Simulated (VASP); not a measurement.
Write the native input for VASP 6.6.1 that does the following.

```yaml
Task: single point
Functional: PBE
Potentials_or_basis: VASP PAW PBE potentials, release 64 (Si, Sr_sv)
Cutoff: 520 eV
k_mesh: 2 × 2 × 2
Occupations: gaussian, width 0.1 eV
Spin: no spin polarisation
Dipole_correction: no
Further_INCAR_settings: ALGO = Normal; EDIFF = 1e-07; NBANDS = 42
```

The structure of Sr3Si8 (a cell with a defect) lies in POSCAR:

```
Sr3Si8
1.0
    6.5825150000      0.0000000000      0.0000000000
    0.0000000000      6.5825150000      0.0000000000
    0.0000000000      0.0000000000      6.5825150000
Si Sr
8 3
Direct
    0.0791844758      0.0798720550      0.0813486942
    0.1724603742      0.8300371515      0.3315301218
    0.4204437058      0.9191084259      0.5795116304
    0.3322067629      0.1683107444      0.8323991666
    0.5810265529      0.4214472736      0.9210791012
    0.6704928132      0.6691927022      0.6728141144
    0.9195025002      0.5808744834      0.4198600383
    0.8310720143      0.3276202181      0.1709892040
    0.3828073312      0.3744319610      0.3690434431
    0.8685177322      0.1175275711      0.6264740756
    0.1255623421      0.6316561375      0.8833774021
```

One way to write it, as run:

INCAR

```
  PREC = Accurate
  ENCUT = 520
  EDIFF = 1E-7
  ISMEAR = 0
  SIGMA = 0.1
  LREAL = F
  LASPH = T
  NELM = 80
  ALGO = Normal
  ISIF = 2
  LWAVE = F
  LCHARG = F
  GGA = PE
  NBANDS = 42
```

KPOINTS

```
Automatic mesh
0
Gamma
  2 2 2
```

Potentials or basis: VASP PAW PBE potentials, release 64 (Si, Sr_sv).

Run with:

```bash
$ cat potpaw_PBE.64/Si/POTCAR potpaw_PBE.64/Sr_sv/POTCAR > POTCAR
$ mpirun -np 1 vasp_std > vasp.out
```

Results of the run:

```json
{
 "Pressure": "-1.5 GPa",
 "Largest force": "0.011 eV/Å",
 "Band gap on the k mesh": "none (metal or under the smearing width)"
}
```

Caveat: the k mesh is coarse (spacing up to 0.48 Å⁻¹), so the values aren't converged.

Wall time 85 s on 1 thread of AMD EPYC 9R45 96-Core Processor (Zen 5) (shared host), peak memory 0.34 GiB.
